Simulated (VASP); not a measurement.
# Cr2N (P-31m) in VASP: single point with PBEsol

Aim: the single point of Cr2N with PBEsol.

Everything below comes from runs of VASP 6.6.1. Logs are shortened: lines on timing, memory, paths and dates and some standing lists are left out, and cuts for length are marked.

## (1) Starting point

It takes space group P-31m (No. 162, trigonal). Conventional cell: a = 4.811 Å, b = 4.811 Å, c = 4.477 Å, α = 90.00°, β = 90.00°, γ = 120.00°. Cr (site symmetry m) has 3 N at 1.95 to 1.96 Å as nearest neighbours. N (site symmetry 32) has 6 Cr at 1.96 Å as nearest neighbours. N (site symmetry -3m) has 6 Cr at 1.95 Å as nearest neighbours.

## (2) Single point, PBEsol

Input file INCAR:

```
SYSTEM = Cr2N
PREC = Accurate
ENCUT = 520
EDIFF = 1E-6
ISMEAR = 0
SIGMA = 0.1
LREAL = .False.
LASPH = .True.
NELM = 100
ALGO = Normal
ISIF = 2
LWAVE = .False.
LCHARG = .False.
GGA = PS
NBANDS = 54
```

Input file KPOINTS:

```
regular mesh
0
Gamma
  6 6 4
  0 0 0
```

Input file POSCAR:

```
Cr2N
1.0
    4.8110300000      0.0000000000      0.0000000000
   -2.4055150000      4.1664741984      0.0000000000
    0.0000000000      0.0000000000      4.4773800000
Cr N
6 3
Direct
    0.3330500000      0.0000000000      0.2491000000
    0.0000000000      0.3330500000      0.2491000000
    0.6669500000      0.6669500000      0.2491000000
    0.0000000000      0.6669500000      0.7509000000
    0.6669500000      0.0000000000      0.7509000000
    0.3330500000      0.3330500000      0.7509000000
    0.3333333333      0.6666666667      0.5000000000
    0.6666666667      0.3333333333      0.5000000000
    0.0000000000      0.0000000000      0.0000000000
```

Potentials or basis: VASP PAW PBE potentials, release 64 (Cr_pv, N).

Started as:

```sh
> cat potpaw_PBE.64/Cr_pv/POTCAR potpaw_PBE.64/N/POTCAR > POTCAR
> mpirun -np 1 vasp_std > vasp.out
```

OUTCAR:

```text
SYSTEM = Cr2N
   PREC = Accurate
   ENCUT = 520
   EDIFF = 1E-6
   ISMEAR = 0
   LREAL = .False.
   LASPH = .True.
   NELM = 100
   ISIF = 2
   GGA = PS

 ion  position               nearest neighbor table
   1  0.333  0.000  0.249-   9 1.95   7 1.96   8 1.96   6 2.75   4 2.75   5 2.75   4 2.76   6 2.76
                             5 2.76   2 2.78   3 2.78   3 2.78   2 2.78   2 2.78   3 2.78
   2  0.000  0.333  0.249-   9 1.95   8 1.96   7 1.96   6 2.75   5 2.75   4 2.75   6 2.76   5 2.76
                             4 2.76   1 2.78   3 2.78   1 2.78   3 2.78   3 2.78   1 2.78
   3  0.667  0.667  0.249-   9 1.95   7 1.96   8 1.96   4 2.75   5 2.75   6 2.75   4 2.76   5 2.76
                             6 2.76   1 2.78   2 2.78   1 2.78   2 2.78   2 2.78   1 2.78
   4  0.000  0.667  0.751-   9 1.95   7 1.96   8 1.96   3 2.75   1 2.75   2 2.75   3 2.76   1 2.76
                             2 2.76   5 2.78   6 2.78   5 2.78   6 2.78   6 2.78   5 2.78
   5  0.667  0.000  0.751-   9 1.95   8 1.96   7 1.96   3 2.75   2 2.75   1 2.75   2 2.76   3 2.76
                             1 2.76   6 2.78   4 2.78   6 2.78   4 2.78   6 2.78   4 2.78
   6  0.333  0.333  0.751-   9 1.95   8 1.96   7 1.96   2 2.75   1 2.75   3 2.75   2 2.76   1 2.76
                             3 2.76   5 2.78   4 2.78   5 2.78   4 2.78   4 2.78   5 2.78
   7  0.333  0.667  0.500-   4 1.96   1 1.96   5 1.96   2 1.96   3 1.96   6 1.96
   8  0.667  0.333  0.500-   2 1.96   5 1.96   1 1.96   4 1.96   6 1.96   3 1.96
   9  0.000  0.000  0.000-   1 1.95   5 1.95   3 1.95   4 1.95   2 1.95   6 1.95

  LATTYP: Found a hexagonal cell.
 ALAT       =     4.8110300000
 C/A-ratio  =     0.9306489463

  Lattice vectors:

 A1 = (   4.8110300000,   0.0000000000,   0.0000000000)
 A2 = (  -2.4055150000,   4.1664741984,   0.0000000000)
 A3 = (   0.0000000000,   0.0000000000,   4.4773800000)

Analysis of symmetry for initial positions (statically):
=====================================================================
 Subroutine PRICEL returns:
 Original cell was already a primitive cell.

 Routine SETGRP: Setting up the symmetry group for a
 hexagonal supercell.

 Subroutine GETGRP returns: Found 12 space group operations
 (whereof 12 operations were pure point group operations)
 out of a pool of 24 trial point group operations.

The static configuration has the point symmetry D_3d.

Analysis of symmetry for dynamics (positions and initial velocities):
=====================================================================
 Subroutine PRICEL returns:
 Original cell was already a primitive cell.

 Routine SETGRP: Setting up the symmetry group for a
 hexagonal supercell.

 Subroutine GETGRP returns: Found 12 space group operations
 (whereof 12 operations were pure point group operations)
 out of a pool of 24 trial point group operations.

The dynamic configuration has the point symmetry D_3d.

 Subroutine INISYM returns: Found 12 space group operations
 (whereof 12 operations are pure point group operations),
 and found     1 'primitive' translations

----------------------------------------------------------------------------------------

                                     Primitive cell

  volume of cell :      89.7492

  direct lattice vectors                    reciprocal lattice vectors
     4.811030000  0.000000000  0.000000000     0.207855698  0.120005543  0.000000000
    -2.405515000  4.166474198  0.000000000     0.000000000  0.240011087  0.000000000
     0.000000000  0.000000000  4.477380000     0.000000000  0.000000000  0.223344903

  length of vectors
     4.811030000  4.811030000  4.477380000     0.240011087  0.240011087  0.223344903

  position of ions in fractional coordinates (direct lattice)
     0.333050000  0.000000000  0.249100000
     1.000000000  0.333050000  0.249100000
     0.666950000  0.666950000  0.249100000
     1.000000000  0.666950000  0.750900000
     0.666950000  0.000000000  0.750900000
     0.333050000  0.333050000  0.750900000
     0.333333333  0.666666667  0.500000000
     0.666666667  0.333333333  0.500000000
     0.000000000  0.000000000  0.000000000

  ion indices of the primitive-cell ions
   primitive index   ion index
                 1           1
                 2           2
                 3           3
                 4           4
                 5           5
                 6           6
                 7           7
                 8           8
                 9           9

----------------------------------------------------------------------------------------

 KPOINTS: regular mesh

Automatic generation of k-mesh.
 Grid dimensions read from file:
 generate k-points for:    6    6    4

 Generating k-lattice:

  Cartesian coordinates                     Fractional coordinates (reciprocal lattice)
     0.034642616  0.020000924  0.000000000     0.166666667 -0.000000000  0.000000000
     0.000000000  0.040001848  0.000000000     0.000000000  0.166666667  0.000000000
     0.000000000  0.000000000  0.055836226     0.000000000  0.000000000  0.250000000

  Length of vectors
     0.040001848  0.040001848  0.055836226

  Shift w.r.t. Gamma in fractional coordinates (k-lattice)
     0.000000000  0.000000000  0.000000000

 Subroutine IBZKPT returns following result:
 ===========================================

 Found     24 irreducible k-points:

 Following reciprocal coordinates:
            Coordinates               Weight
  0.000000  0.000000  0.000000      1.000000
  0.166667  0.000000  0.000000      6.000000
  0.333333  0.000000  0.000000      6.000000
  0.500000  0.000000  0.000000      3.000000
  0.166667  0.166667  0.000000      6.000000
  0.333333  0.166667  0.000000     12.000000
[... 16 lines left out ...]
  0.333333  0.166667  0.500000     12.000000
  0.333333  0.333333  0.500000      2.000000
   k-points           NKPTS =     24   k-points in BZ     NKDIM =     24   number of bands    NBANDS=     54
   number of dos      NEDOS =    301   number of ions     NIONS =      9
   total plane-waves  NPLWV =  46656
   dimension x,y,z NGX =    36 NGY =   36 NGZ =   36
   dimension x,y,z NGXF=    72 NGYF=   72 NGZF=   72
   ions per type =               6   3
   NGX,Y,Z   is equivalent  to a cutoff of  12.44, 12.44, 13.37 a.u.
   NGXF,Y,Z  is equivalent  to a cutoff of  24.88, 24.88, 26.73 a.u.
 SYSTEM =  Cr2N
   PREC   = accura    normal or accurate (medium, high low for compatibility)
   ISTART =      0    job   : 0-new  1-cont  2-samecut
   ICHARG =      2    charge: 1-file 2-atom 10-const
   ISPIN  =      1    spin polarized calculation?
   LNONCOLLINEAR =      F non collinear calculations
   LSORBIT =      F    spin-orbit coupling
   LASPH  =      T    aspherical Exc in radial PAW
   ENCUT  =  520.0 eV  38.22 Ry    6.18 a.u.   8.95  8.95  8.32*2*pi/ulx,y,z
   NELM   =    100;   NELMIN=  2; NELMDL= -5     # of ELM steps
   EDIFF  = 0.1E-05   stopping-criterion for ELM
   LREAL  =      F    real-space projection
   EDIFFG = 0.1E-04   stopping-criterion for IOM
   NSW    =      0    number of steps for IOM
   IBRION =     -1    ionic relax: 0-MD 1-quasi-New 2-CG
   NFREE  =      0    steps in history (QN), initial steepest desc. (CG)
   ISIF   =      2    stress and relaxation
   ISYM   =      2    0-nonsym 1-usesym 2-fastsym
   POTIM  = 0.5000    time-step for ionic-motion
   TEBEG  =    0.0;   TEEND  =   0.0 temperature during run
   PSTRESS=    0.0 pullay stress
   NELECT =      87.0000    total number of electrons
   NUPDOWN=      -1.0000    fix difference up-down
   EMIN   =  10.00;   EMAX   =-10.00  energy-range for DOS
   EFERMI =   0.00;   METHOD = LEGACY
   ISMEAR =     0;   SIGMA  =   0.10  broadening in eV -4-tet -1-fermi 0-gaus
   EFERMI_NEDOS =   21; number of points for ismear=-14 and -15
   IALGO  =     38    algorithm
   IMIX   =      4    mixing-type and parameters
     AMIX     =   0.40;   BMIX     =  1.00
     AMIX_MAG =   1.60;   BMIX_MAG =  1.00
  volume/ion in A,a.u.               =       9.97        67.30
  Fermi-wavevector in a.u.,A,eV,Ry     =   1.620209  3.061751 35.716339  2.625077
  Thomas-Fermi vector in A             =   2.714185
   LORBIT       =      0    0 simple, 1 ext, 2 COOP (PROOUT), +10 PAW based schemes
   GGA     = PS    functional components
   LHFCALC =     F    Hartree Fock is set to
   AEXX    =    0.0000 exact exchange contribution
   IVDW    =     0    specifies the selected vdW correction
   LEPSILON=     F    determine dielectric tensor
   LRPA    =     F    only Hartree local field effects (RPA)
 non-spin polarized calculation
 Gauss-broadening in eV      SIGMA  =   0.10
  energy-cutoff  :      520.00
  volume of cell :       89.75
 maximum number of plane-waves:      2439
   NGX = 17   NGY = 17   NGZ = 17

 number of electron      87.0000056 magnetization

 Free energy of the ion-electron system (eV)
  ---------------------------------------------------
  ext. energy  EPLUGINS =         0.00000000
  ---------------------------------------------------
  free energy    TOTEN  =       -91.66040918 eV

  energy without entropy =      -91.60089848  energy(sigma->0) =      -91.63065383

 E-fermi :  10.3574     XC(G=0): -13.5354

 val. band max:       10.3436496979   @ k =   0.1667   0.0000   0.5000
 cond. band min:      10.3610737155   @ k =  -0.1667   0.5000   0.2500
 fundamental gap:      0.0174240176
 Fermi energy:        10.3574146428

 k-point     1 :       0.0000    0.0000    0.0000
  band No.  band energies     occupation
      1     -33.4590      2.00000
      2     -33.1809      2.00000
      3     -33.1759      2.00000
      4     -33.1759      2.00000
      5     -33.1706      2.00000
      6     -33.1706      2.00000
[... 46 lines left out ...]
     53      11.9705      0.00000
     54      12.1692      0.00000
[... 1309 lines left out ...]
     53      11.4798      0.00000
     54      11.5543      0.00000

------------------------ aborting loop because EDIFF is reached ----------------------------------------

  FORCE on cell =-STRESS in cart. coord.  units (eV):
  Direction    XX          YY          ZZ          XY          YZ          ZX
  --------------------------------------------------------------------------------------
  -------------------------------------------------------------------------------------
  Total      -10.3931186    -10.3931186    -11.4609157      0.0000000      0.0000000      0.0000000
  in kB     -185.5349577   -185.5349577   -204.5969635      0.0000000      0.0000000      0.0000000
  external PRESSURE =    -191.8889597 kB  Pullay stress =       0.0000000 kB

 VOLUME and BASIS-vectors are now :
 -----------------------------------------------------------------------------
  energy-cutoff  :      520.00
  volume of cell :       89.75
      direct lattice vectors                 reciprocal lattice vectors
     4.811030000  0.000000000  0.000000000     0.207855698  0.120005543  0.000000000
    -2.405515000  4.166474198  0.000000000     0.000000000  0.240011087  0.000000000
     0.000000000  0.000000000  4.477380000     0.000000000  0.000000000  0.223344903

 POSITION                                       TOTAL-FORCE (eV/Angst)
 -----------------------------------------------------------------------------------
      1.60231      0.00000      1.11532        -0.428003     -0.000000      0.166438
     -0.80116      1.38764      1.11532         0.214001     -0.370661      0.166438
      1.60436      2.77883      1.11532         0.214001      0.370661      0.166438
     -1.60436      2.77883      3.36206        -0.214001      0.370661     -0.166438
      3.20872      0.00000      3.36206         0.428003     -0.000000     -0.166438
      0.80116      1.38764      3.36206        -0.214001     -0.370661     -0.166438
     -0.00000      2.77765      2.23869         0.000000     -0.000000      0.000000
      2.40552      1.38882      2.23869         0.000000     -0.000000      0.000000
      0.00000      0.00000      0.00000         0.000000     -0.000000      0.000000
 -----------------------------------------------------------------------------------
    total drift:                               -0.000000      0.000000     -0.000000

  FREE ENERGIE OF THE ION-ELECTRON SYSTEM (eV)
  ---------------------------------------------------
  free  energy   TOTEN  =       -91.6604091763 eV

  energy  without entropy=      -91.6008984763  energy(sigma->0) =      -91.63065383
```

It took 2.4 min on 1 thread of Intel Xeon 6975P-C (Granite Rapids), shared host; peak memory 0.24 GiB.

What came out:

```
Free energy            : -91.6604 eV
Pressure               : -19.2 GPa
Largest force          : 0.459 eV/Å
Band gap on the k mesh : none (metal or under the smearing width)
```

Forces on the atoms (eV/Å):
```
Cr  -0.428  0.000  0.166
Cr   0.214 -0.371  0.166
Cr   0.214  0.371  0.166
Cr  -0.214  0.371 -0.166
Cr   0.428  0.000 -0.166
Cr  -0.214 -0.371 -0.166
N    0.000  0.000  0.000
N    0.000  0.000  0.000
N    0.000  0.000  0.000
```

Levels at points of the mesh, in eV from the Fermi level:
| k point | band 42 | band 43 | band 44 | band 45 | band 46 | band 47 |
| --- | --- | --- | --- | --- | --- | --- |
| (0.00, 0.00, 0.00) | -0.89 | -0.54 | -0.54 | -0.41 | 0.69 | 0.69 |
| (0.50, 0.00, 0.00) | -0.29 | -0.29 | 0.32 | 0.37 | 0.44 | 0.52 |
| (0.00, 0.00, 0.50) | -0.26 | -0.16 | -0.16 | 0.35 | 0.35 | 0.42 |
| (0.50, 0.00, 0.50) | -0.55 | -0.48 | -0.19 | -0.03 | 0.54 | 0.62 |

Caveat: so large a pressure means that the cell lies far from this level's equilibrium, or that cutoff or potentials fall short; the potentials were made for another functional, which shifts forces and pressure; the run has no spin polarisation. Spin polarisation is off, so any magnetic state and its effect on volume and gap are missing.
